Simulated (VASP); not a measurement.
# LaSi2Rh3 (P6/mmm) in VASP: further runs

The runs below take LaSi2Rh3 through single point, with PBEsol+D4.

All numbers are computed with VASP 6.6.1; they aren't measurements. Logs are shortened: lines on timing, memory, paths and dates and some standing lists are left out, and cuts for length are marked.

### Step 1. The cell of the first run

It takes space group P6/mmm (No. 191, hexagonal). Conventional cell: a = 5.620 Å, b = 5.620 Å, c = 3.645 Å, α = 90.00°, β = 90.00°, γ = 120.00°. La (site symmetry 6/mmm) has 6 Si at 3.24 Å and 12 Rh at 3.35 Å and 2 La at 3.65 Å within 4.3 Å. Within 3.2 Å of Si (site symmetry -6m2) lie 6 Rh at 2.44 Å. Rh (site symmetry mmm) has 4 Si at 2.44 Å and 4 Rh at 2.81 Å within 3.2 Å.

### Step 2. Single point, PBEsol+D4

The input, INCAR:

```
SYSTEM = LaSi2Rh3
  PREC = Accurate
  ENCUT = 520
  EDIFF = 1E-6
  ISMEAR = 1
  SIGMA = 0.2
  LREAL = .False.
  LASPH = .True.
  NELM = 100
  ALGO = Normal
  ISIF = 2
  LWAVE = .False.
  LCHARG = .True.
  GGA = PS
  IVDW = 13
  LELF = .True.
  LVHAR = .True.
  NBANDS = 41
```

The input, KPOINTS:

```
regular mesh
0
Gamma
  2 2 2
  0 0 0
```

The input, POSCAR:

```
LaSi2Rh3
1.0
    5.6201080000      0.0000000000      0.0000000000
   -2.8100540000      4.8671563000      0.0000000000
    0.0000000000      0.0000000000      3.6453040000
La Si Rh
1 2 3
Direct
    0.0000000000      0.0000000000      0.0000000000
    0.6666666667      0.3333333333      0.0000000000
    0.3333333333      0.6666666667      0.0000000000
    0.5000000000      0.0000000000      0.5000000000
    0.0000000000      0.5000000000      0.5000000000
    0.5000000000      0.5000000000      0.5000000000
```

Potentials or basis: VASP PAW PBE potentials, release 64 (La, Si, Rh_pv).

Launch:

```
cat potpaw_PBE.64/La/POTCAR potpaw_PBE.64/Si/POTCAR potpaw_PBE.64/Rh_pv/POTCAR > POTCAR
mpirun -np 1 vasp_std > vasp.out
```

OUTCAR:

```text
SYSTEM = LaSi2Rh3
   PREC = Accurate
   ENCUT = 520
   EDIFF = 1E-6
   ISMEAR = 1
   LREAL = .False.
   LASPH = .True.
   NELM = 100
   ISIF = 2
   GGA = PS
   IVDW = 13

 ion  position               nearest neighbor table
   1  0.000  0.000  0.000-   2 3.24   3 3.24   3 3.24   2 3.24   2 3.24   3 3.24   5 3.35   6 3.35
                             5 3.35   5 3.35   5 3.35   6 3.35   6 3.35   6 3.35   4 3.35   4 3.35
   2  0.667  0.333  0.000-   4 2.44   4 2.44   5 2.44   5 2.44   6 2.44   6 2.44   1 3.24   1 3.24
                             1 3.24
   3  0.333  0.667  0.000-   4 2.44   4 2.44   5 2.44   5 2.44   6 2.44   6 2.44   1 3.24   1 3.24
                             1 3.24
   4  0.500  0.000  0.500-   2 2.44   3 2.44   2 2.44   3 2.44   5 2.81   6 2.81   6 2.81   5 2.81
                             1 3.35   1 3.35   1 3.35   1 3.35
   5  0.000  0.500  0.500-   2 2.44   3 2.44   2 2.44   3 2.44   4 2.81   4 2.81   6 2.81   6 2.81
                             1 3.35   1 3.35   1 3.35   1 3.35
   6  0.500  0.500  0.500-   2 2.44   3 2.44   2 2.44   3 2.44   4 2.81   4 2.81   5 2.81   5 2.81
                             1 3.35   1 3.35   1 3.35   1 3.35

  LATTYP: Found a hexagonal cell.
 ALAT       =     5.6201080000
 C/A-ratio  =     0.6486181404

  Lattice vectors:

 A1 = (   5.6201080000,   0.0000000000,   0.0000000000)
 A2 = (  -2.8100540000,   4.8671563000,   0.0000000000)
 A3 = (   0.0000000000,   0.0000000000,   3.6453040000)

Analysis of symmetry for initial positions (statically):
=====================================================================
 Subroutine PRICEL returns:
 Original cell was already a primitive cell.

 Routine SETGRP: Setting up the symmetry group for a
 hexagonal supercell.

 Subroutine GETGRP returns: Found 24 space group operations
 (whereof 24 operations were pure point group operations)
 out of a pool of 24 trial point group operations.

The static configuration has the point symmetry D_6h.

Analysis of symmetry for dynamics (positions and initial velocities):
=====================================================================
 Subroutine PRICEL returns:
 Original cell was already a primitive cell.

 Routine SETGRP: Setting up the symmetry group for a
 hexagonal supercell.

 Subroutine GETGRP returns: Found 24 space group operations
 (whereof 24 operations were pure point group operations)
 out of a pool of 24 trial point group operations.

The dynamic configuration has the point symmetry D_6h.

 Subroutine INISYM returns: Found 24 space group operations
 (whereof 24 operations are pure point group operations),
 and found     1 'primitive' translations

----------------------------------------------------------------------------------------

                                     Primitive cell

  volume of cell :      99.7134

  direct lattice vectors                    reciprocal lattice vectors
     5.620108000  0.000000000  0.000000000     0.177932524  0.102729390  0.000000000
    -2.810054000  4.867156300  0.000000000     0.000000000  0.205458781  0.000000000
     0.000000000  0.000000000  3.645304000     0.000000000  0.000000000  0.274325543

  length of vectors
     5.620108000  5.620108000  3.645304000     0.205458781  0.205458781  0.274325543

  position of ions in fractional coordinates (direct lattice)
     0.000000000  0.000000000  0.000000000
     0.666666667  0.333333333  0.000000000
     0.333333333  0.666666667  0.000000000
     0.500000000  0.000000000  0.500000000
     0.000000000  0.500000000  0.500000000
     0.500000000  0.500000000  0.500000000

  ion indices of the primitive-cell ions
   primitive index   ion index
                 1           1
                 2           2
                 3           3
                 4           4
                 5           5
                 6           6

----------------------------------------------------------------------------------------

 KPOINTS: regular mesh

Automatic generation of k-mesh.
 Grid dimensions read from file:
 generate k-points for:    2    2    2

 Generating k-lattice:

  Cartesian coordinates                     Fractional coordinates (reciprocal lattice)
     0.088966262  0.051364695  0.000000000     0.500000000  0.000000000  0.000000000
     0.000000000  0.102729390  0.000000000     0.000000000  0.500000000  0.000000000
     0.000000000  0.000000000  0.137162772     0.000000000  0.000000000  0.500000000

  Length of vectors
     0.102729390  0.102729390  0.137162772

  Shift w.r.t. Gamma in fractional coordinates (k-lattice)
     0.000000000  0.000000000  0.000000000

 Subroutine IBZKPT returns following result:
 ===========================================

 Found      4 irreducible k-points:

 Following reciprocal coordinates:
            Coordinates               Weight
  0.000000  0.000000  0.000000      1.000000
  0.500000  0.000000  0.000000      3.000000
  0.000000  0.000000  0.500000      1.000000
  0.500000  0.000000  0.500000      3.000000
   k-points           NKPTS =      4   k-points in BZ     NKDIM =      4   number of bands    NBANDS=     41
   number of dos      NEDOS =    301   number of ions     NIONS =      6
   total plane-waves  NPLWV =  49392
   dimension x,y,z NGX =    42 NGY =   42 NGZ =   28
   dimension x,y,z NGXF=    84 NGYF=   84 NGZF=   56
   ions per type =               1   2   3
   NGX,Y,Z   is equivalent  to a cutoff of  12.42, 12.42, 12.77 a.u.
   NGXF,Y,Z  is equivalent  to a cutoff of  24.85, 24.85, 25.54 a.u.
 SYSTEM =  LaSi2Rh3
   PREC   = accura    normal or accurate (medium, high low for compatibility)
   ISTART =      0    job   : 0-new  1-cont  2-samecut
   ICHARG =      2    charge: 1-file 2-atom 10-const
   ISPIN  =      1    spin polarized calculation?
   LNONCOLLINEAR =      F non collinear calculations
   LSORBIT =      F    spin-orbit coupling
   LASPH  =      T    aspherical Exc in radial PAW
   ENCUT  =  520.0 eV  38.22 Ry    6.18 a.u.  10.45 10.45  6.78*2*pi/ulx,y,z
   NELM   =    100;   NELMIN=  2; NELMDL= -5     # of ELM steps
   EDIFF  = 0.1E-05   stopping-criterion for ELM
   LREAL  =      F    real-space projection
   EDIFFG = 0.1E-04   stopping-criterion for IOM
   NSW    =      0    number of steps for IOM
   IBRION =     -1    ionic relax: 0-MD 1-quasi-New 2-CG
   NFREE  =      0    steps in history (QN), initial steepest desc. (CG)
   ISIF   =      2    stress and relaxation
   ISYM   =      2    0-nonsym 1-usesym 2-fastsym
   POTIM  = 0.5000    time-step for ionic-motion
   TEBEG  =    0.0;   TEEND  =   0.0 temperature during run
   PSTRESS=    0.0 pullay stress
   NELECT =      64.0000    total number of electrons
   NUPDOWN=      -1.0000    fix difference up-down
   EMIN   =  10.00;   EMAX   =-10.00  energy-range for DOS
   EFERMI =   0.00;   METHOD = LEGACY
   ISMEAR =     1;   SIGMA  =   0.20  broadening in eV -4-tet -1-fermi 0-gaus
   EFERMI_NEDOS =   21; number of points for ismear=-14 and -15
   IALGO  =     38    algorithm
   IMIX   =      4    mixing-type and parameters
     AMIX     =   0.40;   BMIX     =  1.00
     AMIX_MAG =   1.60;   BMIX_MAG =  1.00
  volume/ion in A,a.u.               =      16.62       112.15
  Fermi-wavevector in a.u.,A,eV,Ry     =   1.412159  2.668593 27.132642  1.994193
  Thomas-Fermi vector in A             =   2.533936
   LORBIT       =      0    0 simple, 1 ext, 2 COOP (PROOUT), +10 PAW based schemes
   GGA     = PS    functional components
   LHFCALC =     F    Hartree Fock is set to
   AEXX    =    0.0000 exact exchange contribution
   IVDW    =    13    specifies the selected vdW correction
   LEPSILON=     F    determine dielectric tensor
   LRPA    =     F    only Hartree local field effects (RPA)
 non-spin polarized calculation
 Methfessel and Paxton  Order N= 1 SIGMA  =   0.20
  energy-cutoff  :      520.00
  volume of cell :       99.71
 maximum number of plane-waves:      2704
 NGX is ok and might be reduce to    42
   NGX = 21   NGY = 21   NGZ = 13

 number of electron      64.0000012 magnetization

 Free energy of the ion-electron system (eV)
  ---------------------------------------------------
  ext. energy  EPLUGINS =         0.00000000
  ---------------------------------------------------
  free energy    TOTEN  =       -48.46410142 eV

  energy without entropy =      -48.45330352  energy(sigma->0) =      -48.46050212

 E-fermi :  10.2376     XC(G=0): -12.2367

 val. band max:        9.9284524170   @ k =   0.0000   0.0000   0.5000
 cond. band min:      10.2555612920   @ k =   0.0000   0.0000   0.0000
 fundamental gap:      0.3271088750
 Fermi energy:        10.2375658153

 k-point     1 :       0.0000    0.0000    0.0000
  band No.  band energies     occupation
      1     -36.2261      2.00000
      2     -35.9436      2.00000
      3     -35.9436      2.00000
      4     -35.7131      2.00000
      5     -35.6704      2.00000
      6     -35.6704      2.00000
[... 33 lines left out ...]
     40      13.0506     -0.00000
     41      13.1153     -0.00000

 k-point     2 :       0.5000    0.0000    0.0000
  band No.  band energies     occupation
      1     -36.1292      2.00000
      2     -36.0203      2.00000
      3     -35.9232      2.00000
      4     -35.6988      2.00000
      5     -35.6846      2.00000
      6     -35.6711      2.00000
[... 33 lines left out ...]
     40      13.0723     -0.00000
     41      13.2815     -0.00000

 k-point     3 :       0.0000    0.0000    0.5000
  band No.  band energies     occupation
      1     -36.2230      2.00000
      2     -35.9426      2.00000
      3     -35.9426      2.00000
      4     -35.7314      2.00000
      5     -35.6849      2.00000
      6     -35.6849      2.00000
[... 33 lines left out ...]
     40      13.1446     -0.00000
     41      13.1552     -0.00000

 k-point     4 :       0.5000    0.0000    0.5000
  band No.  band energies     occupation
      1     -36.1268      2.00000
      2     -36.0187      2.00000
      3     -35.9224      2.00000
      4     -35.7159      2.00000
      5     -35.7004      2.00000
      6     -35.6849      2.00000
[... 33 lines left out ...]
     40      13.2625     -0.00000
     41      13.3968     -0.00000

------------------------ aborting loop because EDIFF is reached ----------------------------------------

  DFT-D4 for vdW energy calculation

  Edisp (eV):   -2.06791

  FORCE on cell =-STRESS in cart. coord.  units (eV):
  Direction    XX          YY          ZZ          XY          YZ          ZX
  --------------------------------------------------------------------------------------
  -------------------------------------------------------------------------------------
  Total      -8.10197    -8.10197    -1.60434     0.00000    -0.00000    -0.00000
  in kB    -130.18099  -130.18099   -25.77816     0.00000    -0.00000    -0.00000
  external pressure =      -95.38 kB  Pullay stress =        0.00 kB

 VOLUME and BASIS-vectors are now :
 -----------------------------------------------------------------------------
  energy-cutoff  :      520.00
  volume of cell :       99.71
      direct lattice vectors                 reciprocal lattice vectors
     5.620108000  0.000000000  0.000000000     0.177932524  0.102729390  0.000000000
    -2.810054000  4.867156300  0.000000000     0.000000000  0.205458781  0.000000000
     0.000000000  0.000000000  3.645304000     0.000000000  0.000000000  0.274325543

 POSITION                                       TOTAL-FORCE (eV/Angst)
 -----------------------------------------------------------------------------------
      0.00000      0.00000      0.00000        -0.000000      0.000000      0.000000
      2.81005      1.62239      0.00000         0.000000     -0.000000      0.000000
     -0.00000      3.24477      0.00000        -0.000000      0.000000     -0.000000
      2.81005      0.00000      1.82265        -0.000000      0.000000      0.000000
     -1.40503      2.43358      1.82265        -0.000000      0.000000      0.000000
      1.40503      2.43358      1.82265        -0.000000      0.000000      0.000000
 -----------------------------------------------------------------------------------
    total drift:                                0.000000     -0.000000     -0.000000

  FREE ENERGIE OF THE ION-ELECTRON SYSTEM (eV)
  ---------------------------------------------------
  free  energy   TOTEN  =       -50.5320124623 eV

  energy  without entropy=      -50.5212145547  energy(sigma->0) =      -50.52841316
```

Run time: 52 s. Hardware: 1 thread of AMD EPYC 7R13, shared host; peak memory 0.19 GiB.

Results:

```yaml
Free_energy: -50.5320 eV
Pressure: -9.5 GPa
Band_gap_on_the_k_mesh: zero (band 32 reaches 11.12 eV, above the bottom of band 33 at 9.59 eV)
Dispersion_energy_per_atom: -0.345 eV
```

Caveat: the k points lie up to 0.86 Å⁻¹ apart; the PAW data sets were made with another functional, which shifts forces and pressure a little; spin-orbit coupling is left out, which moves the levels of the heavy elements; pairwise dispersion overbinds metals, which lowers pressure and volume.

### Step 3. Single point, PBEsol+D4

The input, INCAR:

```
  ALGO = Normal
  EDIFF = 1E-6
  ENCUT = 520
  GGA = PS
  ISIF = 2
  ISMEAR = 1
  IVDW = 13
  LASPH = T
  LCHARG = F
  LREAL = F
  LWAVE = F
  NBANDS = 41
  NELM = 80
  PREC = Accurate
  SIGMA = 0.2
```

The input, KPOINTS:

```
k-points
0
Gamma
  2 2 3
```

POSCAR is that of step 2.

Potentials or basis: VASP PAW PBE potentials, release 64 (La, Si, Rh_pv).

Launch:

```
cat potpaw_PBE.64/La/POTCAR potpaw_PBE.64/Si/POTCAR potpaw_PBE.64/Rh_pv/POTCAR > POTCAR
mpirun -np 1 vasp_std > vasp.out
```

Run time: 58 s. Hardware: 1 thread of AMD EPYC 7R13, shared host; peak memory 0.19 GiB.

It converged, with:

```yaml
Free_energy: -49.0599 eV
Pressure: -6.0 GPa
Band_gap_on_the_k_mesh: zero (band 32 reaches 11.13 eV, above the bottom of band 33 at 10.30 eV)
Dispersion_energy_per_atom: -0.345 eV
```

Stress tensor (GPa, compression positive):
```
-8.28  0.00  0.00
 0.00 -8.28  0.00
 0.00  0.00 -1.37
```

Levels at points of the mesh, in eV from the Fermi level:
| k point | band 30 | band 31 | band 32 | band 33 | band 34 | band 35 |
| --- | --- | --- | --- | --- | --- | --- |
| (0.00, 0.00, 0.00) | -0.40 | -0.40 | -0.25 | 0.11 | 1.17 | 1.41 |
| (0.50, 0.00, 0.00) | -1.58 | -1.45 | 0.46 | 0.69 | 1.24 | 1.63 |

Caveat: the k points lie up to 0.65 Å⁻¹ apart; the PAW data sets were made with another functional, which shifts forces and pressure a little; spin-orbit coupling is left out, which moves the levels of the heavy elements; pairwise dispersion overbinds metals, which lowers pressure and volume.

[end of part 1 of 2]
